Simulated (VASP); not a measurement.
# Li3Rh (Fm-3m) in VASP: a series of runs

Runs on Li3Rh. Level: PBEsol. Tasks: single point, relaxation of cell and atoms.

Everything below comes from runs of VASP 6.6.1. Logs are shortened: lines on timing, memory, paths and dates and some standing lists are left out, and cuts for length are marked.

## Step 1: The cell of the first run

The structure is cubic, space group Fm-3m (No. 225). Conventional cell: a = 5.938 Å, b = 5.938 Å, c = 5.938 Å, α = 90.00°, β = 90.00°, γ = 90.00°. Li (site symmetry -43m) has 10 Li at 2.57 to 2.97 Å and 4 Rh at 2.57 Å within 3.4 Å. Li (site symmetry m-3m) has 8 Li at 2.57 Å and 6 Rh at 2.97 Å within 3.4 Å. Within 3.4 Å of Rh (site symmetry m-3m) lie 14 Li at 2.57 to 2.97 Å.

## Step 2: Single point, PBEsol

File INCAR:

```
SYSTEM = Li3Rh
  ALGO = Normal
  EDIFF = 1E-6
  ENCUT = 520
  GGA = PS
  ISIF = 2
  ISMEAR = 1
  LASPH = .TRUE.
  LCHARG = .TRUE.
  LELF = .TRUE.
  LREAL = .FALSE.
  LVHAR = .TRUE.
  LWAVE = .FALSE.
  NBANDS = 20
  NELM = 100
  PREC = Accurate
  SIGMA = 0.0811
```

File KPOINTS:

```
k-points
0
G
  5 5 5
  0 0 0
```

File POSCAR:

```
Li3Rh
1.0
    0.0000000000      2.9690983856      2.9690983856
    2.9690983856      0.0000000000      2.9690983856
    2.9690983856      2.9690983856      0.0000000000
Li Rh
3 1
Direct
    0.2500000000      0.2500000000      0.2500000000
    0.7500000000      0.7500000000      0.7500000000
    0.5000000000      0.5000000000      0.5000000000
    0.0000000000      0.0000000000      0.0000000000
```

Potentials or basis: VASP PAW PBE potentials, release 64 (Li_sv, Rh_pv).

Started as:

```
$ cat potpaw_PBE.64/Li_sv/POTCAR potpaw_PBE.64/Rh_pv/POTCAR > POTCAR
$ mpirun -np 1 vasp_std > vasp.out
```

OUTCAR:

```text
SYSTEM = Li3Rh
   EDIFF = 1E-6
   ENCUT = 520
   GGA = PS
   ISIF = 2
   ISMEAR = 1
   LASPH = .TRUE.
   LREAL = .FALSE.
   NELM = 100
   PREC = Accurate

 ion  position               nearest neighbor table
   1  0.250  0.250  0.250-   4 2.57   4 2.57   4 2.57   3 2.57   3 2.57   3 2.57   4 2.57   3 2.57

   2  0.750  0.750  0.750-   3 2.57   3 2.57   3 2.57   4 2.57   4 2.57   4 2.57   4 2.57   3 2.57

   3  0.500  0.500  0.500-   1 2.57   1 2.57   1 2.57   2 2.57   2 2.57   2 2.57   2 2.57   1 2.57
                             4 2.97   4 2.97   4 2.97   4 2.97   4 2.97   4 2.97
   4  0.000  0.000  0.000-   2 2.57   2 2.57   2 2.57   1 2.57   1 2.57   1 2.57   2 2.57   1 2.57
                             3 2.97   3 2.97   3 2.97   3 2.97   3 2.97   3 2.97

  LATTYP: Found a face centered cubic cell.
 ALAT       =     5.9381967712

  Lattice vectors:

 A1 = (   0.0000000000,   2.9690983856,   2.9690983856)
 A2 = (   2.9690983856,   0.0000000000,   2.9690983856)
 A3 = (   2.9690983856,   2.9690983856,   0.0000000000)

Analysis of symmetry for initial positions (statically):
=====================================================================
 Subroutine PRICEL returns:
 Original cell was already a primitive cell.

 Routine SETGRP: Setting up the symmetry group for a
 face centered cubic supercell.

 Subroutine GETGRP returns: Found 48 space group operations
 (whereof 48 operations were pure point group operations)
 out of a pool of 48 trial point group operations.

The static configuration has the point symmetry O_h .

Analysis of symmetry for dynamics (positions and initial velocities):
=====================================================================
 Subroutine PRICEL returns:
 Original cell was already a primitive cell.

 Routine SETGRP: Setting up the symmetry group for a
 face centered cubic supercell.

 Subroutine GETGRP returns: Found 48 space group operations
 (whereof 48 operations were pure point group operations)
 out of a pool of 48 trial point group operations.

The dynamic configuration has the point symmetry O_h .

 Subroutine INISYM returns: Found 48 space group operations
 (whereof 48 operations are pure point group operations),
 and found     1 'primitive' translations

----------------------------------------------------------------------------------------

                                     Primitive cell

  volume of cell :      52.3484

  direct lattice vectors                    reciprocal lattice vectors
     0.000000000  2.969098386  2.969098386    -0.168401291  0.168401291  0.168401291
     2.969098386  0.000000000  2.969098386     0.168401291 -0.168401291  0.168401291
     2.969098386  2.969098386  0.000000000     0.168401291  0.168401291 -0.168401291

  length of vectors
     4.198939205  4.198939205  4.198939205     0.291679591  0.291679591  0.291679591

  position of ions in fractional coordinates (direct lattice)
     0.250000000  0.250000000  0.250000000
     0.750000000  0.750000000  0.750000000
     0.500000000  0.500000000  0.500000000
     0.000000000  0.000000000  0.000000000

  ion indices of the primitive-cell ions
   primitive index   ion index
                 1           1
                 2           2
                 3           3
                 4           4

----------------------------------------------------------------------------------------

 KPOINTS: k-points

Automatic generation of k-mesh.
 Grid dimensions read from file:
 generate k-points for:    5    5    5

 Generating k-lattice:

  Cartesian coordinates                     Fractional coordinates (reciprocal lattice)
    -0.033680258  0.033680258  0.033680258     0.200000000  0.000000000  0.000000000
     0.033680258 -0.033680258  0.033680258     0.000000000  0.200000000  0.000000000
     0.033680258  0.033680258 -0.033680258     0.000000000  0.000000000  0.200000000

  Length of vectors
     0.058335918  0.058335918  0.058335918

  Shift w.r.t. Gamma in fractional coordinates (k-lattice)
     0.000000000  0.000000000  0.000000000

 Subroutine IBZKPT returns following result:
 ===========================================

 Found     10 irreducible k-points:

 Following reciprocal coordinates:
            Coordinates               Weight
  0.000000  0.000000  0.000000      1.000000
  0.200000  0.000000  0.000000      8.000000
  0.400000  0.000000  0.000000      8.000000
  0.200000  0.200000  0.000000      6.000000
  0.400000  0.200000  0.000000     24.000000
 -0.400000  0.200000  0.000000     24.000000
 -0.200000  0.200000  0.000000     12.000000
  0.400000  0.400000  0.000000      6.000000
 -0.400000  0.400000  0.000000     12.000000
 -0.400000  0.400000  0.200000     24.000000
   k-points           NKPTS =     10   k-points in BZ     NKDIM =     10   number of bands    NBANDS=     20
   number of dos      NEDOS =    301   number of ions     NIONS =      4
   total plane-waves  NPLWV =  32768
   dimension x,y,z NGX =    32 NGY =   32 NGZ =   32
   dimension x,y,z NGXF=    64 NGYF=   64 NGZF=   64
   ions per type =               3   1
   NGX,Y,Z   is equivalent  to a cutoff of  12.67, 12.67, 12.67 a.u.
   NGXF,Y,Z  is equivalent  to a cutoff of  25.34, 25.34, 25.34 a.u.
 SYSTEM =  Li3Rh
   PREC   = accura    normal or accurate (medium, high low for compatibility)
   ISTART =      0    job   : 0-new  1-cont  2-samecut
   ICHARG =      2    charge: 1-file 2-atom 10-const
   ISPIN  =      1    spin polarized calculation?
   LNONCOLLINEAR =      F non collinear calculations
   LSORBIT =      F    spin-orbit coupling
   LASPH  =      T    aspherical Exc in radial PAW
   ENCUT  =  520.0 eV  38.22 Ry    6.18 a.u.   7.81  7.81  7.81*2*pi/ulx,y,z
   NELM   =    100;   NELMIN=  2; NELMDL= -5     # of ELM steps
   EDIFF  = 0.1E-05   stopping-criterion for ELM
   LREAL  =      F    real-space projection
   EDIFFG = 0.1E-04   stopping-criterion for IOM
   NSW    =      0    number of steps for IOM
   IBRION =     -1    ionic relax: 0-MD 1-quasi-New 2-CG
   NFREE  =      0    steps in history (QN), initial steepest desc. (CG)
   ISIF   =      2    stress and relaxation
   ISYM   =      2    0-nonsym 1-usesym 2-fastsym
   POTIM  = 0.5000    time-step for ionic-motion
   TEBEG  =    0.0;   TEEND  =   0.0 temperature during run
   PSTRESS=    0.0 pullay stress
   NELECT =      24.0000    total number of electrons
   NUPDOWN=      -1.0000    fix difference up-down
   EMIN   =  10.00;   EMAX   =-10.00  energy-range for DOS
   EFERMI =   0.00;   METHOD = LEGACY
   ISMEAR =     1;   SIGMA  =   0.08  broadening in eV -4-tet -1-fermi 0-gaus
   EFERMI_NEDOS =   21; number of points for ismear=-14 and -15
   IALGO  =     38    algorithm
   IMIX   =      4    mixing-type and parameters
     AMIX     =   0.40;   BMIX     =  1.00
     AMIX_MAG =   1.60;   BMIX_MAG =  1.00
  volume/ion in A,a.u.               =      13.09        88.32
  Fermi-wavevector in a.u.,A,eV,Ry     =   1.262343  2.385482 21.681013  1.593509
  Thomas-Fermi vector in A             =   2.395756
   LORBIT       =      0    0 simple, 1 ext, 2 COOP (PROOUT), +10 PAW based schemes
   GGA     = PS    functional components
   LHFCALC =     F    Hartree Fock is set to
   AEXX    =    0.0000 exact exchange contribution
   IVDW    =     0    specifies the selected vdW correction
   LEPSILON=     F    determine dielectric tensor
   LRPA    =     F    only Hartree local field effects (RPA)
 non-spin polarized calculation
 Methfessel and Paxton  Order N= 1 SIGMA  =   0.08
  energy-cutoff  :      520.00
  volume of cell :       52.35
 maximum number of plane-waves:      1422
   NGX = 15   NGY = 15   NGZ = 15

 number of electron      24.0000025 magnetization

 Free energy of the ion-electron system (eV)
  ---------------------------------------------------
  ext. energy  EPLUGINS =         0.00000000
  ---------------------------------------------------
  free energy    TOTEN  =       -13.97280361 eV

  energy without entropy =      -13.97529206  energy(sigma->0) =      -13.97363310

 E-fermi :   3.3951     XC(G=0):  -9.8435

 val. band max:        3.3449173694   @ k =  -0.4000   0.4000   0.0000
 cond. band min:       3.9853573668   @ k =  -0.4000   0.2000   0.0000
 fundamental gap:      0.6404399974
 Fermi energy:         3.3951484159

 k-point     1 :       0.0000    0.0000    0.0000
  band No.  band energies     occupation
      1     -41.0391      2.00000
      2     -40.9971      2.00000
      3     -40.9971      2.00000
      4     -40.9971      2.00000
      5     -40.4264      2.00000
      6     -40.4002      2.00000
[... 12 lines left out ...]
     19      12.7975      0.00000
     20      12.7975      0.00000

 k-point     2 :       0.2000    0.0000    0.0000
  band No.  band energies     occupation
      1     -41.0502      2.00000
      2     -40.9973      2.00000
      3     -40.9973      2.00000
      4     -40.9926      2.00000
      5     -40.4183      2.00000
      6     -40.4022      2.00000
[... 12 lines left out ...]
     19      13.2651      0.00000
     20      13.2651      0.00000

 k-point     3 :       0.4000    0.0000    0.0000
  band No.  band energies     occupation
      1     -41.0632      2.00000
      2     -40.9977      2.00000
      3     -40.9977      2.00000
      4     -40.9901      2.00000
      5     -40.4155      2.00000
      6     -40.3956      2.00000
[... 12 lines left out ...]
     19      14.7720      0.00000
     20      15.7343      0.00000

 k-point     4 :       0.2000    0.2000    0.0000
  band No.  band energies     occupation
      1     -41.0498      2.00000
      2     -40.9977      2.00000
      3     -40.9977      2.00000
      4     -40.9948      2.00000
      5     -40.4145      2.00000
      6     -40.4038      2.00000
[... 107 lines left out ...]
 k-point     9 :      -0.4000    0.4000    0.0000
  band No.  band energies     occupation
      1     -41.0402      2.00000
      2     -41.0226      2.00000
      3     -40.9985      2.00000
      4     -40.9969      2.00000
      5     -40.4076      2.00000
      6     -40.3953      2.00000
[... 12 lines left out ...]
     19      16.0213      0.00000
     20      16.1425      0.00000

 k-point    10 :      -0.4000    0.4000    0.2000
  band No.  band energies     occupation
      1     -41.0474      2.00000
      2     -41.0100      2.00000
      3     -41.0079      2.00000
      4     -40.9914      2.00000
      5     -40.4042      2.00000
      6     -40.4000      2.00000
[... 12 lines left out ...]
     19      15.4176      0.00000
     20      15.5071      0.00000

------------------------ aborting loop because EDIFF is reached ----------------------------------------

  FORCE on cell =-STRESS in cart. coord.  units (eV):
  Direction    XX          YY          ZZ          XY          YZ          ZX
  --------------------------------------------------------------------------------------
  -------------------------------------------------------------------------------------
  Total       -0.0277924     -0.0277924     -0.0277924     -0.0000000      0.0000000     -0.0000000
  in kB       -0.8506144     -0.8506144     -0.8506144     -0.0000000      0.0000000     -0.0000000
  external PRESSURE =      -0.8506144 kB  Pullay stress =       0.0000000 kB

 VOLUME and BASIS-vectors are now :
 -----------------------------------------------------------------------------
  energy-cutoff  :      520.00
  volume of cell :       52.35
      direct lattice vectors                 reciprocal lattice vectors
     0.000000000  2.969098386  2.969098386    -0.168401291  0.168401291  0.168401291
     2.969098386  0.000000000  2.969098386     0.168401291 -0.168401291  0.168401291
     2.969098386  2.969098386  0.000000000     0.168401291  0.168401291 -0.168401291

 POSITION                                       TOTAL-FORCE (eV/Angst)
 -----------------------------------------------------------------------------------
      1.48455      1.48455      1.48455        -0.000000     -0.000000     -0.000000
      4.45365      4.45365      4.45365         0.000000      0.000000      0.000000
      2.96910      2.96910      2.96910        -0.000000     -0.000000     -0.000000
      0.00000      0.00000      0.00000        -0.000000     -0.000000     -0.000000
 -----------------------------------------------------------------------------------
    total drift:                                0.000000     -0.000000      0.000000

  FREE ENERGIE OF THE ION-ELECTRON SYSTEM (eV)
  ---------------------------------------------------
  free  energy   TOTEN  =       -13.9728036146 eV

  energy  without entropy=      -13.9752920614  energy(sigma->0) =      -13.97363310
```

It took 21 s on 1 thread of Intel Xeon 8259CL, shared host; peak memory 0.18 GiB.

Results:

```yaml
Free_energy: -13.9728 eV
Band_gap_on_the_k_mesh: 0.64 eV (least direct gap 0.70 eV)
```

Levels at points of the mesh, in eV from the valence-band top:
```csv
k point,band 8,band 9,band 10,band 11,band 12,band 13,band 14,band 15,band 16,band 17
"(0.00, 0.00, 0.00)",-1.19,-1.19,-1.19,-0.43,-0.43,5.99,5.99,5.99,8.36,8.36
```

Caveat: the cutoff is under 1.25 times the usual one of these potentials, so pressure, stress and relaxed cells hold a basis-set (Pulay) error; the PAW data sets were made with another functional, which shifts forces and pressure a little; an odd mesh through Γ misses points on the zone boundary, where band edges can lie.

## Step 3: Relaxation of cell and atoms, PBEsol

This run uses another cell than the first one, of 13.25 Å³/atom.

File INCAR:

```
PREC = Accurate
ENCUT = 600
EDIFF = 1E-6
ISMEAR = 1
SIGMA = 0.0811
LREAL = F
LASPH = T
NELM = 100
ALGO = Normal
ISIF = 3
LWAVE = F
LCHARG = F
GGA = PS
IBRION = 2
NSW = 80
EDIFFG = -0.03
```

File KPOINTS:

```
Automatic mesh
0
Gamma
  5 5 5
```

File POSCAR:

```
Li3Rh
1.0
    0.0000000000      2.9814105800      2.9814105800
    2.9814105800      0.0000000000      2.9814105800
    2.9814105800      2.9814105800      0.0000000000
Li Rh
3 1
Direct
    0.2500000000      0.2500000000      0.2500000000
    0.7500000000      0.7500000000      0.7500000000
    0.5000000000      0.5000000000      0.5000000000
    0.0000000000      0.0000000000      0.0000000000
```

Potentials or basis: VASP PAW PBE potentials, release 64 (Li_sv, Rh_pv).

Started as:

```
$ cat potpaw_PBE.64/Li_sv/POTCAR potpaw_PBE.64/Rh_pv/POTCAR > POTCAR
$ mpirun -np 1 vasp_std > vasp.out
```

It took 44 s on 1 thread of Intel Xeon 8259CL, shared host; peak memory 0.21 GiB.

It converged, with:

```
Free energy                           : -13.9771 eV
Relaxed volume                        : 13.14 Å³/atom
Relaxed cell                          : a = 4.204 Å, b = 4.204 Å, c = 4.204 Å, α = 60.00°, β = 60.00°, γ = 60.00°
Space group after relaxing (to 0.1 Å) : Fm-3m (No. 225)
Energy gained by relaxing             : 0.4 meV/atom
Ionic steps                           : 2
Pressure after relaxing               : -0.3 GPa
Band gap on the k mesh                : 0.64 eV (least direct gap 0.70 eV)
```

The path:
| step | energy change (eV) | largest force (eV/Å) | pressure (GPa) | volume (Å³) |
| --- | --- | --- | --- | --- |
| 1 | 0.0000 | 0.0000 | -0.73 | 53.00 |
| 2 | -0.0015 | 0.0000 | -0.32 | 52.54 |

Final structure:
```
Li Rh
1.0
     0.00000    2.97277    2.97277
     2.97277    0.00000    2.97277
     2.97277    2.97277    0.00000
Li Rh
3 1
Cartesian
  1.4864 1.4864 1.4864
  4.4592 4.4592 4.4592
  2.9728 2.9728 2.9728
  2.9728 2.9728 0.0000
```

Levels at points of the mesh, in eV from the valence-band top:
```tsv
k point	band 10	band 11	band 12	band 13	band 14	band 15
(0.00, 0.00, 0.00)	-1.18	-0.43	-0.43	5.98	5.98	5.98
```

Caveat: the cutoff is under 1.25 times the usual one of these potentials, so pressure, stress and relaxed cells hold a basis-set (Pulay) error; the PAW data sets were made with another functional, which shifts forces and pressure a little; an odd mesh through Γ misses points on the zone boundary, where band edges can lie.
